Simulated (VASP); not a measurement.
# MgSI in VASP: single point with PBE

Aim: the single point of MgSI with PBE.

Program: VASP 6.6.1. These are calculated values, not measurements. Logs are shortened: lines on timing, memory, paths and dates and some standing lists are left out, and cuts for length are marked.

**1. The cell of the first run**

The cell holds a slab with vacuum, 3 atoms: a = 3.736 Å, b = 3.736 Å, c = 29.319 Å, α = 90.00°, β = 90.00°, γ = 120.15°.

**2. Single point, PBE**

File INCAR:

```
PREC = Accurate
ENCUT = 520
EDIFF = 1E-6
ISMEAR = -1
SIGMA = 0.05
LREAL = F
LASPH = T
NELM = 100
ALGO = Normal
ISIF = 2
LWAVE = F
LCHARG = F
LDIPOL = T
IDIPOL = 3
DIPOL = 0.5 0.5 0.322
GGA = PE
NBANDS = 14
```

File KPOINTS:

```
regular mesh
0
Gamma
  8 8 1
```

File POSCAR:

```
MgSI
1.0
    3.7362405991     -0.0036368702      0.0000000000
   -1.8731732347      3.2327587404      0.0000000000
    0.0000000000      0.0000000000     29.3188043746
I S Mg
1 1 1
Direct
    0.3344031491      0.6655968509      0.2549258440
    0.6676508066      0.3323491934      0.3750078727
    0.0004100142     -0.0004100142      0.3349474428
```

Potentials or basis: VASP PAW PBE potentials, release 64 (I, S, Mg).

Launch:

```console
> cat potpaw_PBE.64/I/POTCAR potpaw_PBE.64/S/POTCAR potpaw_PBE.64/Mg/POTCAR > POTCAR
> mpirun -np 1 vasp_std > vasp.out
```

OUTCAR:

```text
PREC = Accurate
   ENCUT = 520
   EDIFF = 1E-6
   ISMEAR = -1
   LREAL = F
   LASPH = T
   NELM = 100
   ISIF = 2
   GGA = PE

 ion  position               nearest neighbor table
   1  0.334  0.666  0.255-   3 3.18   3 3.18   3 3.19
   2  0.668  0.332  0.375-   3 2.45   3 2.46   3 2.46
   3  0.000  1.000  0.335-   2 2.45   2 2.46   2 2.46   1 3.18   1 3.18   1 3.19

  LATTYP: Found a base centered orthorhombic cell.
 ALAT       =     3.7280354152
 B/A-ratio  =     1.7371328984
 C/A-ratio  =     7.8644114418

  Lattice vectors:

 A1 = (   3.7362405991,  -0.0036368702,   0.0000000000)
 A2 = (  -1.8731732347,   3.2327587404,   0.0000000000)
 A3 = (   0.0000000000,   0.0000000000,  29.3188043746)

Analysis of symmetry for initial positions (statically):
=====================================================================
 Subroutine PRICEL returns:
 Original cell was already a primitive cell.

 Routine SETGRP: Setting up the symmetry group for a
 base centered orthorhombic supercell.

 Subroutine GETGRP returns: Found  2 space group operations
 (whereof  2 operations were pure point group operations)
 out of a pool of  8 trial point group operations.

The static configuration has the point symmetry C_1h.

Analysis of symmetry for dynamics (positions and initial velocities):
=====================================================================
 Subroutine PRICEL returns:
 Original cell was already a primitive cell.

 Routine SETGRP: Setting up the symmetry group for a
 base centered orthorhombic supercell.

 Subroutine GETGRP returns: Found  2 space group operations
 (whereof  2 operations were pure point group operations)
 out of a pool of  8 trial point group operations.

The dynamic configuration has the point symmetry C_1h.

 Subroutine INISYM returns: Found  2 space group operations
 (whereof  2 operations are pure point group operations),
 and found     1 'primitive' translations

----------------------------------------------------------------------------------------

                                     Primitive cell

  volume of cell :     353.9235

  direct lattice vectors                    reciprocal lattice vectors
     3.736240599 -0.003636870  0.000000000     0.267799762  0.155172528  0.000000000
    -1.873173235  3.232758740  0.000000000     0.000301276  0.309507892  0.000000000
     0.000000000  0.000000000 29.318804375     0.000000000  0.000000000  0.034107803

  length of vectors
     3.736242369  3.736242369 29.318804375     0.309508038  0.309508038  0.034107803

  position of ions in fractional coordinates (direct lattice)
     0.334403149  0.665596851  0.254925844
     0.667650807  0.332349193  0.375007873
     0.000410014  0.999589986  0.334947443

  ion indices of the primitive-cell ions
   primitive index   ion index
                 1           1
                 2           2
                 3           3

----------------------------------------------------------------------------------------

 KPOINTS: regular mesh

Automatic generation of k-mesh.
 Grid dimensions read from file:
 generate k-points for:    8    8    1

 Generating k-lattice:

  Cartesian coordinates                     Fractional coordinates (reciprocal lattice)
     0.033474970  0.019396566  0.000000000     0.125000000  0.000000000  0.000000000
     0.000037660  0.038688486  0.000000000     0.000000000  0.125000000  0.000000000
     0.000000000  0.000000000  0.034107803     0.000000000  0.000000000  1.000000000

  Length of vectors
     0.038688505  0.038688505  0.034107803

  Shift w.r.t. Gamma in fractional coordinates (k-lattice)
     0.000000000  0.000000000  0.000000000

 Subroutine IBZKPT returns following result:
 ===========================================

 Found     21 irreducible k-points:

 Following reciprocal coordinates:
            Coordinates               Weight
  0.000000  0.000000  0.000000      1.000000
  0.125000  0.000000  0.000000      4.000000
  0.250000  0.000000  0.000000      4.000000
  0.375000  0.000000  0.000000      4.000000
  0.500000  0.000000  0.000000      2.000000
  0.125000  0.125000  0.000000      2.000000
[... 13 lines left out ...]
 -0.375000  0.375000  0.000000      2.000000
  0.500000  0.500000  0.000000      1.000000
   k-points           NKPTS =     21   k-points in BZ     NKDIM =     21   number of bands    NBANDS=     14
   number of dos      NEDOS =    301   number of ions     NIONS =      3
   total plane-waves  NPLWV = 175616
   dimension x,y,z NGX =    28 NGY =   28 NGZ =  224
   dimension x,y,z NGXF=    56 NGYF=   56 NGZF=  448
   ions per type =               1   1   1
   NGX,Y,Z   is equivalent  to a cutoff of  12.46, 12.46, 12.70 a.u.
   NGXF,Y,Z  is equivalent  to a cutoff of  24.92, 24.92, 25.40 a.u.
 SYSTEM =  unknown system
   PREC   = accura    normal or accurate (medium, high low for compatibility)
   ISTART =      0    job   : 0-new  1-cont  2-samecut
   ICHARG =      2    charge: 1-file 2-atom 10-const
   ISPIN  =      1    spin polarized calculation?
   LNONCOLLINEAR =      F non collinear calculations
   LSORBIT =      F    spin-orbit coupling
   LASPH  =      T    aspherical Exc in radial PAW
   ENCUT  =  520.0 eV  38.22 Ry    6.18 a.u.   6.95  6.95 54.51*2*pi/ulx,y,z
   NELM   =    100;   NELMIN=  2; NELMDL= -5     # of ELM steps
   EDIFF  = 0.1E-05   stopping-criterion for ELM
   LREAL  =      F    real-space projection
   EDIFFG = 0.1E-04   stopping-criterion for IOM
   NSW    =      0    number of steps for IOM
   IBRION =     -1    ionic relax: 0-MD 1-quasi-New 2-CG
   NFREE  =      0    steps in history (QN), initial steepest desc. (CG)
   ISIF   =      2    stress and relaxation
   ISYM   =      2    0-nonsym 1-usesym 2-fastsym
   POTIM  = 0.5000    time-step for ionic-motion
   TEBEG  =    0.0;   TEEND  =   0.0 temperature during run
   PSTRESS=    0.0 pullay stress
   NELECT =      15.0000    total number of electrons
   NUPDOWN=      -1.0000    fix difference up-down
   EMIN   =  10.00;   EMAX   =-10.00  energy-range for DOS
   EFERMI =   0.00;   METHOD = LEGACY
   ISMEAR =    -1;   SIGMA  =   0.05  broadening in eV -4-tet -1-fermi 0-gaus
   EFERMI_NEDOS =   21; number of points for ismear=-14 and -15
   IALGO  =     38    algorithm
   IMIX   =      4    mixing-type and parameters
     AMIX     =   0.40;   BMIX     =  1.00
     AMIX_MAG =   1.60;   BMIX_MAG =  1.00
  volume/ion in A,a.u.               =     117.97       796.13
  Fermi-wavevector in a.u.,A,eV,Ry     =   0.570780  1.078618  4.432640  0.325790
  Thomas-Fermi vector in A             =   1.610973
   LORBIT       =      0    0 simple, 1 ext, 2 COOP (PROOUT), +10 PAW based schemes
   GGA     = PE    functional components
   LHFCALC =     F    Hartree Fock is set to
   AEXX    =    0.0000 exact exchange contribution
   IVDW    =     0    specifies the selected vdW correction
   LEPSILON=     F    determine dielectric tensor
   LRPA    =     F    only Hartree local field effects (RPA)
 non-spin polarized calculation
  energy-cutoff  :      520.00
  volume of cell :      353.92
 maximum number of plane-waves:      9579
   NGX = 13   NGY = 13   NGZ =109

 number of electron      15.0000000 magnetization

 dipolmoment           0.000000      0.000000      0.105780 electrons x Angstroem

 Free energy of the ion-electron system (eV)
  ---------------------------------------------------
  ext. energy  EPLUGINS =         0.00000000
  ---------------------------------------------------
  free energy    TOTEN  =        -8.79297984 eV

  energy without entropy =       -8.76716938  energy(sigma->0) =       -8.78007461

 E-fermi :  -4.6906     XC(G=0):  -2.3638

 val. band max:       -4.7305119530   @ k =  -0.3750   0.3750   0.0000
 cond. band min:      -4.5792609283   @ k =   0.1250   0.1250   0.0000
 fundamental gap:      0.1512510248
 Fermi energy:        -4.6906009530

 k-point     1 :       0.0000    0.0000    0.0000
  band No.  band energies     occupation
      1     -17.1379      2.00000
      2     -15.7236      2.00000
      3      -7.9207      2.00000
      4      -5.3485      2.00000
      5      -4.3192      0.00119
      6      -4.3050      0.00089
      7      -4.0360      0.00000
      8      -4.0223      0.00000
      9      -0.2210      0.00000
     10       1.1002      0.00000
     11       1.6046      0.00000
     12       1.8255      0.00000
     13       2.4998      0.00000
     14       2.6005      0.00000

 k-point     2 :       0.1250    0.0000    0.0000
  band No.  band energies     occupation
      1     -17.0181      2.00000
      2     -15.6352      2.00000
      3      -7.7882      2.00000
      4      -5.3368      2.00000
      5      -4.9713      1.99274
      6      -4.7676      1.64673
      7      -4.4732      0.02554
      8      -4.1830      0.00008
      9       0.1312      0.00000
     10       1.3393      0.00000
     11       1.8788      0.00000
     12       2.2797      0.00000
     13       2.6707      0.00000
     14       2.7562      0.00000

 k-point     3 :       0.2500    0.0000    0.0000
  band No.  band energies     occupation
      1     -16.7002      2.00000
      2     -15.4074      2.00000
      3      -7.4993      2.00000
      4      -6.5763      2.00000
      5      -5.8606      2.00000
      6      -5.0648      1.99888
      7      -4.8306      1.88529
      8      -4.4914      0.03655
      9       0.5393      0.00000
     10       1.1669      0.00000
     11       2.0706      0.00000
     12       2.2694      0.00000
     13       2.5914      0.00000
     14       3.2543      0.00000

 k-point     4 :       0.3750    0.0000    0.0000
  band No.  band energies     occupation
      1     -16.3280      2.00000
      2     -15.1551      2.00000
      3      -8.0041      2.00000
      4      -7.3176      2.00000
      5      -6.2685      2.00000
      6      -5.1544      1.99981
      7      -4.9754      1.99330
      8      -4.7504      1.53586
      9      -0.1441      0.00000
     10       1.0602      0.00000
     11       1.5522      0.00000
     12       2.5582      0.00000
     13       3.1714      0.00000
     14       3.6196      0.00000

 k-point     5 :       0.5000    0.0000    0.0000
  band No.  band energies     occupation
      1     -16.1514      2.00000
      2     -15.0423      2.00000
      3      -8.4731      2.00000
      4      -7.5572      2.00000
      5      -6.0886      2.00000
      6      -5.2794      1.99998
      7      -5.0055      1.99633
      8      -4.8479      1.91750
      9      -0.5534      0.00000
     10       1.0589      0.00000
     11       1.2438      0.00000
[... 225 lines left out ...]
 k-point    19 :       0.5000    0.3750    0.0000
  band No.  band energies     occupation
      1     -16.1653      2.00000
      2     -15.0486      2.00000
      3      -8.2289      2.00000
      4      -7.3946      2.00000
      5      -6.1394      2.00000
      6      -5.7984      2.00000
      7      -5.2223      1.99995
      8      -4.9387      1.98611
      9      -0.2180      0.00000
     10       1.3903      0.00000
     11       1.9866      0.00000
     12       2.9444      0.00000
     13       3.3023      0.00000
     14       3.7850      0.00000

 k-point    20 :      -0.3750    0.3750    0.0000
  band No.  band energies     occupation
      1     -16.3352      2.00000
      2     -15.1597      2.00000
      3      -8.0050      2.00000
      4      -7.3225      2.00000
      5      -6.2733      2.00000
      6      -5.1309      1.99970
      7      -4.9796      1.99384
      8      -4.7305      1.37919
      9      -0.1410      0.00000
     10       1.0666      0.00000
     11       1.5611      0.00000
     12       2.5613      0.00000
     13       3.1692      0.00000
     14       3.6117      0.00000

 k-point    21 :       0.5000    0.5000    0.0000
  band No.  band energies     occupation
      1     -16.1604      2.00000
      2     -15.0478      2.00000
      3      -8.4712      2.00000
      4      -7.5614      2.00000
      5      -6.0958      2.00000
      6      -5.2543      1.99997
      7      -5.0104      1.99667
      8      -4.8269      1.87699
      9      -0.5483      0.00000
     10       1.0683      0.00000
     11       1.2558      0.00000
     12       2.6260      0.00000
     13       3.9733      0.00000
     14       4.0489      0.00000

------------------------ aborting loop because EDIFF is reached ----------------------------------------

 vacuum level on the upper side and lower side of the slab       (xc-potential included)         0.771        -0.785

  FORCE on cell =-STRESS in cart. coord.  units (eV):
  Direction    XX          YY          ZZ          XY          YZ          ZX
  --------------------------------------------------------------------------------------
  -------------------------------------------------------------------------------------
  Total       -0.0372250     -0.0523185     -0.0399542     -0.0130536     -0.0007389      0.0012807
  in kB       -0.1685139     -0.2368410     -0.1808688     -0.0590926     -0.0033449      0.0057975
  external PRESSURE =      -0.1954079 kB  Pullay stress =       0.0000000 kB

 VOLUME and BASIS-vectors are now :
 -----------------------------------------------------------------------------
  energy-cutoff  :      520.00
  volume of cell :      353.92
      direct lattice vectors                 reciprocal lattice vectors
     3.736240599 -0.003636870  0.000000000     0.267799762  0.155172528  0.000000000
    -1.873173235  3.232758740  0.000000000     0.000301276  0.309507892  0.000000000
     0.000000000  0.000000000 29.318804375     0.000000000  0.000000000  0.034107803

 POSITION                                       TOTAL-FORCE (eV/Angst)
 -----------------------------------------------------------------------------------
      0.00263      2.15050      7.47412         0.000107     -0.000062      0.008018
      1.87196      1.07198     10.99478         0.001302     -0.000751     -0.013601
     -1.87087      3.23143      9.82026        -0.001410      0.000813      0.005582
 -----------------------------------------------------------------------------------
    total drift:                                0.000071     -0.000041     -0.000091

  FREE ENERGIE OF THE ION-ELECTRON SYSTEM (eV)
  ---------------------------------------------------
  free  energy   TOTEN  =        -8.7929798444 eV

  energy  without entropy=       -8.7671693801  energy(sigma->0) =       -8.78007461

 vacuum level on the upper side and lower side of the slab         2.857         1.274
```

It took 2.6 min on 1 thread of Intel Xeon Platinum 8488C (Sapphire Rapids), shared host; peak memory 0.49 GiB.

What came out:

```yaml
Free_energy: -8.7930 eV
Largest_force: 0.014 eV/Å
Band_gap_on_the_k_mesh: zero (an odd number of electrons rules out a gap without spin polarisation)
```

Forces in eV/Å, atoms in the order of the input:
```
I    0.000  0.000  0.008
S    0.001 -0.001 -0.014
Mg  -0.001  0.001  0.006
```

Levels at points of the mesh, in eV from the Fermi level:
```csv
k point,band 5,band 6,band 7,band 8,band 9,band 10,band 11,band 12
"(0.00, 0.00, 0.00)",0.37,0.39,0.65,0.67,4.47,5.79,6.30,6.52
"(0.50, 0.00, 0.00)",-1.40,-0.59,-0.31,-0.16,4.14,5.75,5.93,7.31
"(0.50, 0.50, 0.00)",-1.41,-0.56,-0.32,-0.14,4.14,5.76,5.95,7.32
```

Caveat: spin-orbit coupling is left out, which moves the levels of the heavy elements; an odd number of electrons without spin polarisation forces a metal; a magnetic or distorted state may lie lower.
